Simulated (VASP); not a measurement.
# TiNCl: the relaxed cell at several levels

Which functional gives the lattice of TiNCl as experiment finds it, and is a dearer one worth its cost? The levels: LDA, PBEsol, r2SCAN, r2SCAN + rVV10, BLYP + D3(BJ), AM05 and optB88-vdW. The start is a cell from a database of measured crystal structures.

Main program and level: VASP 6.6.1; LDA; plane waves and PAW (Ti_sv, N, Cl), in the first sound run; inputs show where later runs differ.

**Measured values to reproduce.**

For TiNCl, alpha form, FeOCl-type (pristine microcrystals), “mu-PES Studies on TiNCl and Quasi-two-dimensional Superconductor Na-intercalated TiNCl” (2019, arxiv:1908.10978) gives, by diffraction, Rietveld refinement: lattice constant a 3.9373 ± 0.0001 Å; lattice constant b 3.2554 ± 0.0001 Å; lattice constant c (c, stacking direction) 7.7997 ± 0.0003 Å.

This is a report of a sequence of runs, with most program output left out.

## 1. Starting point

Before any relaxation, the start is as follows. The structure is orthorhombic, space group Pmmn (No. 59). Conventional cell: a = 3.258 Å, b = 3.937 Å, c = 7.803 Å, α = 90.00°, β = 90.00°, γ = 90.00°. Nearest to Ti lie 4 N at 2.01 Å and 2 Cl at 2.42 Å. Nearest to N lie 4 Ti at 2.01 Å. Nearest to Cl lie 2 Ti at 2.42 Å. Farther neighbours and most contacts between anions are not listed.

As a file:

```
Ti N Cl
1.0
     3.25800    0.00000    0.00000
     0.00000    3.93700    0.00000
     0.00000    0.00000    7.80300
Ti N Cl
2 2 2
Direct
  0.00000 0.50000 0.10000
  0.50000 0.00000 0.90000
  0.50000 0.50000 0.95000
  0.00000 0.00000 0.05000
  0.50000 0.50000 0.33000
  0.00000 0.00000 0.67000
```

## 2. Relaxation with LDA

The start need not lie at this functional's minimum. ISIF = 3 frees volume, shape and positions, and EDIFFG sets the threshold on forces and stress at which the search stops. LDA, the lowest rung, knows the local density alone.

INCAR reads:

```
SYSTEM = TiNCl
PREC = Accurate
ENCUT = 560
EDIFF = 1E-06
NELM = 100
ISMEAR = -1
SIGMA = 0.05
LREAL = .FALSE.
ALGO = Normal
GGA = CA
NBANDS = 30
LASPH = .TRUE.
LORBIT = 11
LWAVE = .FALSE.
LCHARG = .FALSE.
KPAR = 4
IBRION = 2
NSW = 60
ISIF = 3
EDIFFG = -0.01
```

POSCAR reads:

```
TiNCl
1.0
    3.2580000000      0.0000000000      0.0000000000
    0.0000000000      3.9370000000      0.0000000000
    0.0000000000      0.0000000000      7.8030000000
Ti N Cl
2 2 2
Direct
    0.0000000000      0.5000000000      0.1000000000
    0.5000000000      0.0000000000      0.9000000000
    0.5000000000      0.5000000000      0.9500000000
    0.0000000000      0.0000000000      0.0500000000
    0.5000000000      0.5000000000      0.3300000000
    0.0000000000      0.0000000000      0.6700000000
```

KPOINTS reads:

```
Automatic mesh
0
Gamma
7 6 3
0 0 0
```

The projector-augmented-wave data sets are Ti_sv, N and Cl (PBE family, release 64).

On the command line:

```bash
$ mpirun -np 4 vasp_std
```

The job ended after 3.8 min (4 MPI ranks of AMD EPYC 9R45, shared host; peak memory 0.93 GiB; 15 min of CPU time).

The gap is read on the k-mesh alone, so it is an upper bound where the band edges lie off the mesh. The bonds form layers, held to each other by dispersion, which LDA lacks; its overbinding stands in for it by accident. The PAW data sets were made with PBE, though LDA sets exist; this is a small mismatch. The run keeps the 8 symmetry operations of its start, so it cannot find a distortion of lower symmetry.

The steps of the relaxation (22 of 29):

| step | energy less that of the first step (eV) | largest force (eV/Å) | pressure (GPa) | volume (Å³) |
| --- | --- | --- | --- | --- |
| 1 | 0.0000 | 0.7494 | -4.74 | 100.09 |
| 2 | 0.0397 | 0.9901 | 7.04 | 93.10 |
| 4 | -0.0664 | 0.1263 | 0.12 | 96.84 |
| 5 | -0.0675 | 0.0598 | -0.06 | 96.88 |
| 6 | -0.0675 | 0.0708 | -0.09 | 96.88 |
| 8 | -0.0684 | 0.0334 | -0.28 | 96.70 |
| 9 | -0.0689 | 0.0413 | -0.15 | 96.50 |
| 10 | -0.0698 | 0.0651 | 0.24 | 95.92 |
| 12 | -0.0700 | 0.0805 | 0.47 | 95.57 |
| 13 | -0.0704 | 0.0747 | 0.43 | 95.51 |
| 14 | -0.0714 | 0.0574 | 0.34 | 95.30 |
| 16 | -0.0717 | 0.1481 | -0.15 | 94.07 |
| 17 | -0.0728 | 0.0849 | 0.11 | 94.62 |
| 18 | -0.0733 | 0.0740 | 0.00 | 94.61 |
| 20 | -0.0735 | 0.0464 | -0.35 | 94.54 |
| 21 | -0.0737 | 0.0500 | -0.19 | 94.57 |
| 22 | -0.0740 | 0.0196 | -0.02 | 94.42 |
| 24 | -0.0739 | 0.0456 | 0.17 | 94.28 |
| 25 | -0.0740 | 0.0245 | 0.09 | 94.36 |
| 26 | -0.0740 | 0.0225 | 0.09 | 94.37 |
| 28 | -0.0741 | 0.0373 | -0.01 | 94.37 |
| 29 | -0.0742 | 0.0037 | -0.04 | 94.36 |

```csv
"conventional cell, symmetrised",before,after,change
a (Å),3.258,3.209,-1.5 %
b (Å),3.937,3.896,-1.0 %
c (Å),7.803,7.546,-3.3 %
volume (Å³/atom),16.68,15.73,-5.7 %
```

The atoms that moved most (Å, as changes of fractional coordinates times the final cell):

```csv
atom,dx,dy,dz,length
Cl6,0.000,0.000,-0.072,0.072
Cl5,0.000,0.000,0.072,0.072
N4,0.000,0.000,0.010,0.010
N3,0.000,0.000,-0.010,0.010
```

Final coordinates:

```cif
data_structure
_symmetry_space_group_name_H-M 'P 1'
_symmetry_Int_Tables_number 1
_cell_length_a 3.2094
_cell_length_b 3.8962
_cell_length_c 7.5456
_cell_angle_alpha 90.000
_cell_angle_beta 90.000
_cell_angle_gamma 90.000
_cell_volume 94.36
loop_
_atom_site_label
_atom_site_type_symbol
_atom_site_fract_x
_atom_site_fract_y
_atom_site_fract_z
_atom_site_occupancy
Ti1 Ti 0.00000 0.50000 0.10029 1
Ti2 Ti 0.50000 0.00000 0.89971 1
N3 N 0.50000 0.50000 0.94862 1
N4 N 0.00000 0.00000 0.05138 1
Cl5 Cl 0.50000 0.50000 0.33955 1
Cl6 Cl 0.00000 0.00000 0.66045 1
```

Numbers from this step:

```
electrons                       : 48
bands                           : 30
irreducible k-points            : 32
symmetry operations             : 8
free energy (TOTEN)             : -49.90 eV
energy at zero smearing         : -49.90 eV
Fermi energy                    : 4.402 eV
pressure                        : -0.03821 GPa
metallic                        : no
valence top at k                : 0, 0, 0
conduction bottom at k          : 0, 0, 0
least direct gap at k           : 0, 0, 0
SCF cycles over all ionic steps : 221
gap on the k-mesh               : 0.4658 eV
least direct gap on the k-mesh  : 0.4658 eV
```

It ends with a largest force of 0.004 eV/Å and a pressure of -0.04 GPa. The volume lies -5.7 % from that of the database's start, which holds the thermal and zero-point expansion of its experiment. LDA is known to overbind. The conventional cell has a = 3.209, b = 3.896 and c = 7.546 Å.

## 3. Relaxation with PBEsol

This step: PBEsol; plane waves and PAW (Ti_sv, N, Cl) (VASP 6.6.1).

PBEsol restores the gradient expansion of exchange and is tuned for the cells of solids.

Changes to INCAR since step 2:

```diff
@@ -9,3 +9,3 @@
 ALGO = Normal
-GGA = CA
+GGA = PS
 NBANDS = 30
```

POSCAR is that of step 2.

KPOINTS is that of step 2.

On the command line:

```bash
$ mpirun -np 4 vasp_std
```

It took 3 min on 4 MPI ranks; peak memory 1.1 GiB; 12 min of CPU time.

The bonds form layers, held to each other by dispersion, which PBEsol lacks, so the spacing between them is unreliable. The PAW data sets were made with PBE, which is usual practice but a small mismatch for other functionals.

Step by step:

```csv
step,energy less that of the first step (eV),largest force (eV/Å),pressure (GPa),volume (Å³)
1,0.0000,0.6396,-1.48,100.09
2,-0.0020,0.4955,2.37,97.87
3,-0.0195,0.0656,0.43,98.93
4,-0.0209,0.0793,-0.05,99.42
5,-0.0209,0.0797,-0.07,99.42
6,-0.0213,0.0550,0.03,99.47
7,-0.0214,0.0387,0.10,99.51
8,-0.0218,0.0362,0.11,99.61
9,-0.0228,0.0266,0.10,99.92
10,-0.0244,0.0425,0.07,100.54
11,-0.0255,0.0776,0.04,101.77
12,-0.0266,0.0636,0.06,102.04
13,-0.0267,0.0692,0.05,102.20
14,-0.0272,0.0565,0.02,102.41
15,-0.0276,0.0309,-0.05,102.82
16,-0.0279,0.0163,0.07,102.87
17,-0.0280,0.0236,0.14,102.90
18,-0.0281,0.0169,0.00,103.12
19,-0.0281,0.0174,-0.01,103.09
20,-0.0281,0.0178,0.01,103.07
21,-0.0281,0.0063,0.01,103.06
```

| conventional cell, symmetrised | before | after | change |
| --- | --- | --- | --- |
| a (Å) | 3.258 | 3.235 | -0.7 % |
| b (Å) | 3.937 | 3.926 | -0.3 % |
| c (Å) | 7.803 | 8.116 | +4.0 % |
| volume (Å³/atom) | 16.68 | 17.18 | +3.0 % |

The atoms that moved most (Å, as changes of fractional coordinates times the final cell):

| atom | dx | dy | dz | length |
| --- | --- | --- | --- | --- |
| Cl5 | 0.000 | 0.000 | -0.095 | 0.095 |
| Cl6 | 0.000 | 0.000 | 0.095 | 0.095 |
| Ti2 | 0.000 | 0.000 | 0.050 | 0.050 |
| Ti1 | 0.000 | 0.000 | -0.050 | 0.050 |
| N3 | 0.000 | 0.000 | 0.020 | 0.020 |
| N4 | 0.000 | 0.000 | -0.020 | 0.020 |

The relaxed structure:

```cif
data_structure
_symmetry_space_group_name_H-M 'P 1'
_symmetry_Int_Tables_number 1
_cell_length_a 3.2347
_cell_length_b 3.9256
_cell_length_c 8.1163
_cell_angle_alpha 90.000
_cell_angle_beta 90.000
_cell_angle_gamma 90.000
_cell_volume 103.06
loop_
_atom_site_label
_atom_site_type_symbol
_atom_site_fract_x
_atom_site_fract_y
_atom_site_fract_z
_atom_site_occupancy
Ti1 Ti 0.00000 0.50000 0.09388 1
Ti2 Ti 0.50000 0.00000 0.90612 1
N3 N 0.50000 0.50000 0.95248 1
N4 N 0.00000 0.00000 0.04752 1
Cl5 Cl 0.50000 0.50000 0.31834 1
Cl6 Cl 0.00000 0.00000 0.68166 1
```

This step gave:

```yaml
free_energy_toten: -47.65 eV
energy_at_zero_smearing: -47.65 eV
fermi_energy: 3.703 eV
pressure: 0.008481 GPa
scf_cycles_over_all_ionic_steps: 159
gap_on_the_k_mesh: 0.5166 eV
least_direct_gap_on_the_k_mesh: 0.5166 eV
```

It ends at 17.18 Å³/atom, +3.0 % from the start, with 0.01 GPa left. The conventional cell has a = 3.235, b = 3.926 and c = 8.116 Å.

## 4. Relaxation with r2SCAN

This step: r2SCAN; plane waves and PAW (Ti_sv, N, Cl) (VASP 6.6.1).

r2SCAN adds the kinetic-energy density, costs more than a GGA and is run with LASPH.

Changes to INCAR since step 3:

```diff
@@ -9,5 +9,5 @@
 ALGO = Normal
-GGA = PS
+METAGGA = R2SCAN
+LASPH = .TRUE.
 NBANDS = 30
-LASPH = .TRUE.
 LORBIT = 11
```

POSCAR is that of step 3.

KPOINTS is that of step 3.

On the command line:

```bash
$ mpirun -np 4 vasp_std
```

The job ended after 13 min (4 MPI ranks; peak memory 1.1 GiB; 54 min of CPU time).

The bonds form layers, held to each other by dispersion, which r2SCAN holds only at short range, so the spacing between them may come out too wide.

Relaxation path (22 of 25):

```
step  energy less that of the first step (eV)  largest force (eV/Å)  pressure (GPa)  volume (Å³)
   1                                   0.0000                0.4496            1.04       100.09
   2                                  -0.0080                0.2957           -0.72       101.67
   3                                  -0.0143                0.1490           -0.05       101.03
   4                                  -0.0162                0.0587            0.19       101.06
   6                                  -0.0172                0.0517           -0.09       101.53
   7                                  -0.0172                0.0516           -0.20       101.66
   8                                  -0.0181                0.0505           -0.15       101.78
   9                                  -0.0191                0.0474           -0.01       102.12
  10                                  -0.0196                0.0397            0.08       102.15
  11                                  -0.0204                0.0414            0.39       102.25
  12                                  -0.0206                0.0319            0.32       102.35
  14                                  -0.0211                0.0557           -0.40       103.30
  15                                  -0.0213                0.0393           -0.16       102.97
  16                                  -0.0215                0.0283           -0.13       103.05
  17                                  -0.0217                0.0364           -0.09       103.31
  18                                  -0.0218                0.0222            0.02       103.25
  19                                  -0.0218                0.0147            0.08       103.21
  20                                  -0.0219                0.0113            0.09       103.25
  22                                  -0.0220                0.0122           -0.01       103.42
  23                                  -0.0220                0.0118            0.00       103.42
  24                                  -0.0220                0.0107            0.01       103.44
  25                                  -0.0220                0.0088            0.03       103.47
```

| conventional cell, symmetrised | before | after | change |
| --- | --- | --- | --- |
| a (Å) | 3.258 | 3.263 | +0.2 % |
| b (Å) | 3.937 | 3.937 | +0.0 % |
| c (Å) | 7.803 | 8.053 | +3.2 % |
| volume (Å³/atom) | 16.68 | 17.25 | +3.4 % |

The atoms that moved most (Å, as changes of fractional coordinates times the final cell):

| atom | dx | dy | dz | length |
| --- | --- | --- | --- | --- |
| Cl6 | 0.000 | 0.000 | 0.049 | 0.049 |
| Cl5 | 0.000 | 0.000 | -0.049 | 0.049 |
| N3 | 0.000 | 0.000 | 0.030 | 0.030 |
| N4 | 0.000 | 0.000 | -0.030 | 0.030 |
| Ti1 | 0.000 | 0.000 | -0.029 | 0.029 |
| Ti2 | 0.000 | 0.000 | 0.029 | 0.029 |

The relaxed structure:

```xyz
6
Lattice="3.2632 0.0000 0.0000 0.0000 3.9373 0.0000 0.0000 0.0000 8.0535" Properties=species:S:1:pos:R:3 pbc="T T T"
Ti    0.0000    1.9687    0.7767
Ti    1.6316    0.0000    7.2768
N     1.6316    1.9687    7.6809
N     0.0000    0.0000    0.3726
Cl    1.6316    1.9687    2.6082
Cl    0.0000    0.0000    5.4452
```

It ends at 17.25 Å³/atom, +3.4 % from the start, with 0.03 GPa left. The conventional cell has a = 3.263, b = 3.937 and c = 8.053 Å.

## 5. Relaxation with r2SCAN + rVV10

This step: r2SCAN with rVV10; plane waves and PAW (Ti_sv, N, Cl) (VASP 6.6.1).

LUSE_VDW switches on a nonlocal correlation term for dispersion.

Changes to INCAR since step 4:

```diff
@@ -10,2 +10,6 @@
 METAGGA = R2SCAN
+LUSE_VDW = .TRUE.
+IVDW_NL = 2
+BPARAM = 11.95
+CPARAM = 0.0093
 LASPH = .TRUE.
```

POSCAR is that of step 4.

KPOINTS is that of step 4.

On the command line:

```bash
$ mpirun -np 4 vasp_std
```

The job ended after 18 min (4 MPI ranks; peak memory 1.8 GiB).

Step by step (22 of 23):

| step | energy less that of the first step (eV) | largest force (eV/Å) | pressure (GPa) | volume (Å³) |
| --- | --- | --- | --- | --- |
| 1 | 0.0000 | 0.4479 | 0.14 | 100.09 |
| 2 | -0.0053 | 0.3777 | 0.11 | 100.29 |
| 3 | -0.0115 | 0.0831 | 0.09 | 100.21 |
| 4 | -0.0124 | 0.0414 | -0.07 | 100.34 |
| 5 | -0.0124 | 0.0261 | -0.13 | 100.39 |
| 6 | -0.0127 | 0.0271 | 0.05 | 100.23 |
| 7 | -0.0127 | 0.0328 | 0.12 | 100.16 |
| 8 | -0.0129 | 0.0280 | 0.08 | 100.16 |
| 9 | -0.0130 | 0.0153 | -0.04 | 100.15 |
| 10 | -0.0130 | 0.0144 | -0.02 | 100.15 |
| 11 | -0.0130 | 0.0168 | -0.01 | 100.15 |
| 13 | -0.0131 | 0.0116 | -0.06 | 100.10 |
| 14 | -0.0132 | 0.0200 | -0.14 | 100.03 |
| 15 | -0.0132 | 0.0206 | -0.12 | 100.00 |
| 16 | -0.0132 | 0.0236 | -0.08 | 99.93 |
| 17 | -0.0133 | 0.0291 | -0.01 | 99.79 |
| 18 | -0.0133 | 0.0401 | 0.14 | 99.51 |
| 19 | -0.0133 | 0.0329 | 0.07 | 99.69 |
| 20 | -0.0133 | 0.0312 | 0.05 | 99.73 |
| 21 | -0.0133 | 0.0303 | 0.02 | 99.76 |
| 22 | -0.0133 | 0.0246 | -0.01 | 99.75 |
| 23 | -0.0134 | 0.0092 | -0.05 | 99.70 |

```csv
"conventional cell, symmetrised",before,after,change
a (Å),3.258,3.257,-0.0 %
b (Å),3.937,3.930,-0.2 %
c (Å),7.803,7.790,-0.2 %
volume (Å³/atom),16.68,16.62,-0.4 %
```

The atoms that moved most (Å, as changes of fractional coordinates times the final cell):

```
atom     dx     dy      dz  length
 Cl6  0.000  0.000  -0.032   0.032
 Cl5  0.000  0.000   0.032   0.032
  N3  0.000  0.000   0.012   0.012
  N4  0.000  0.000  -0.012   0.012
```

The relaxed structure:

```cif
data_structure
_symmetry_space_group_name_H-M 'P 1'
_symmetry_Int_Tables_number 1
_cell_length_a 3.2571
_cell_length_b 3.9297
_cell_length_c 7.7898
_cell_angle_alpha 90.000
_cell_angle_beta 90.000
_cell_angle_gamma 90.000
_cell_volume 99.70
loop_
_atom_site_label
_atom_site_type_symbol
_atom_site_fract_x
_atom_site_fract_y
_atom_site_fract_z
_atom_site_occupancy
Ti1 Ti 0.00000 0.50000 0.09958 1
Ti2 Ti 0.50000 0.00000 0.90042 1
N3 N 0.50000 0.50000 0.95148 1
N4 N 0.00000 0.00000 0.04852 1
Cl5 Cl 0.50000 0.50000 0.33410 1
Cl6 Cl 0.00000 0.00000 0.66590 1
```

It ends at 16.62 Å³/atom, -0.4 % from the start, with -0.05 GPa left. The conventional cell has a = 3.257, b = 3.930 and c = 7.790 Å. Against plain r2SCAN, the dispersion term moves a by -0.2 %, b by -0.2 % and c by -3.3 %.

(Part 1 of 2 ends here.)

[Lines on the potential files, build, host, timing and source positions are cut from VASP's logs without a mark.]

[Logs are printed without paths, hosts, clocks, repeated set-up lines and the standing remarks that a program may print on its own settings, such as how far it seeks lower states.]

[Hosts, paths, dates, database ids (printed as entryN), source tags and the programs' standing remarks are cut or masked in the printed files.]

[A measured line is paired with the nearest computed mode of its activity, which favours agreement.]

[In band tables of VASP the shares of atoms and orbitals are scaled to a sum of 1 inside the atoms' spheres.]
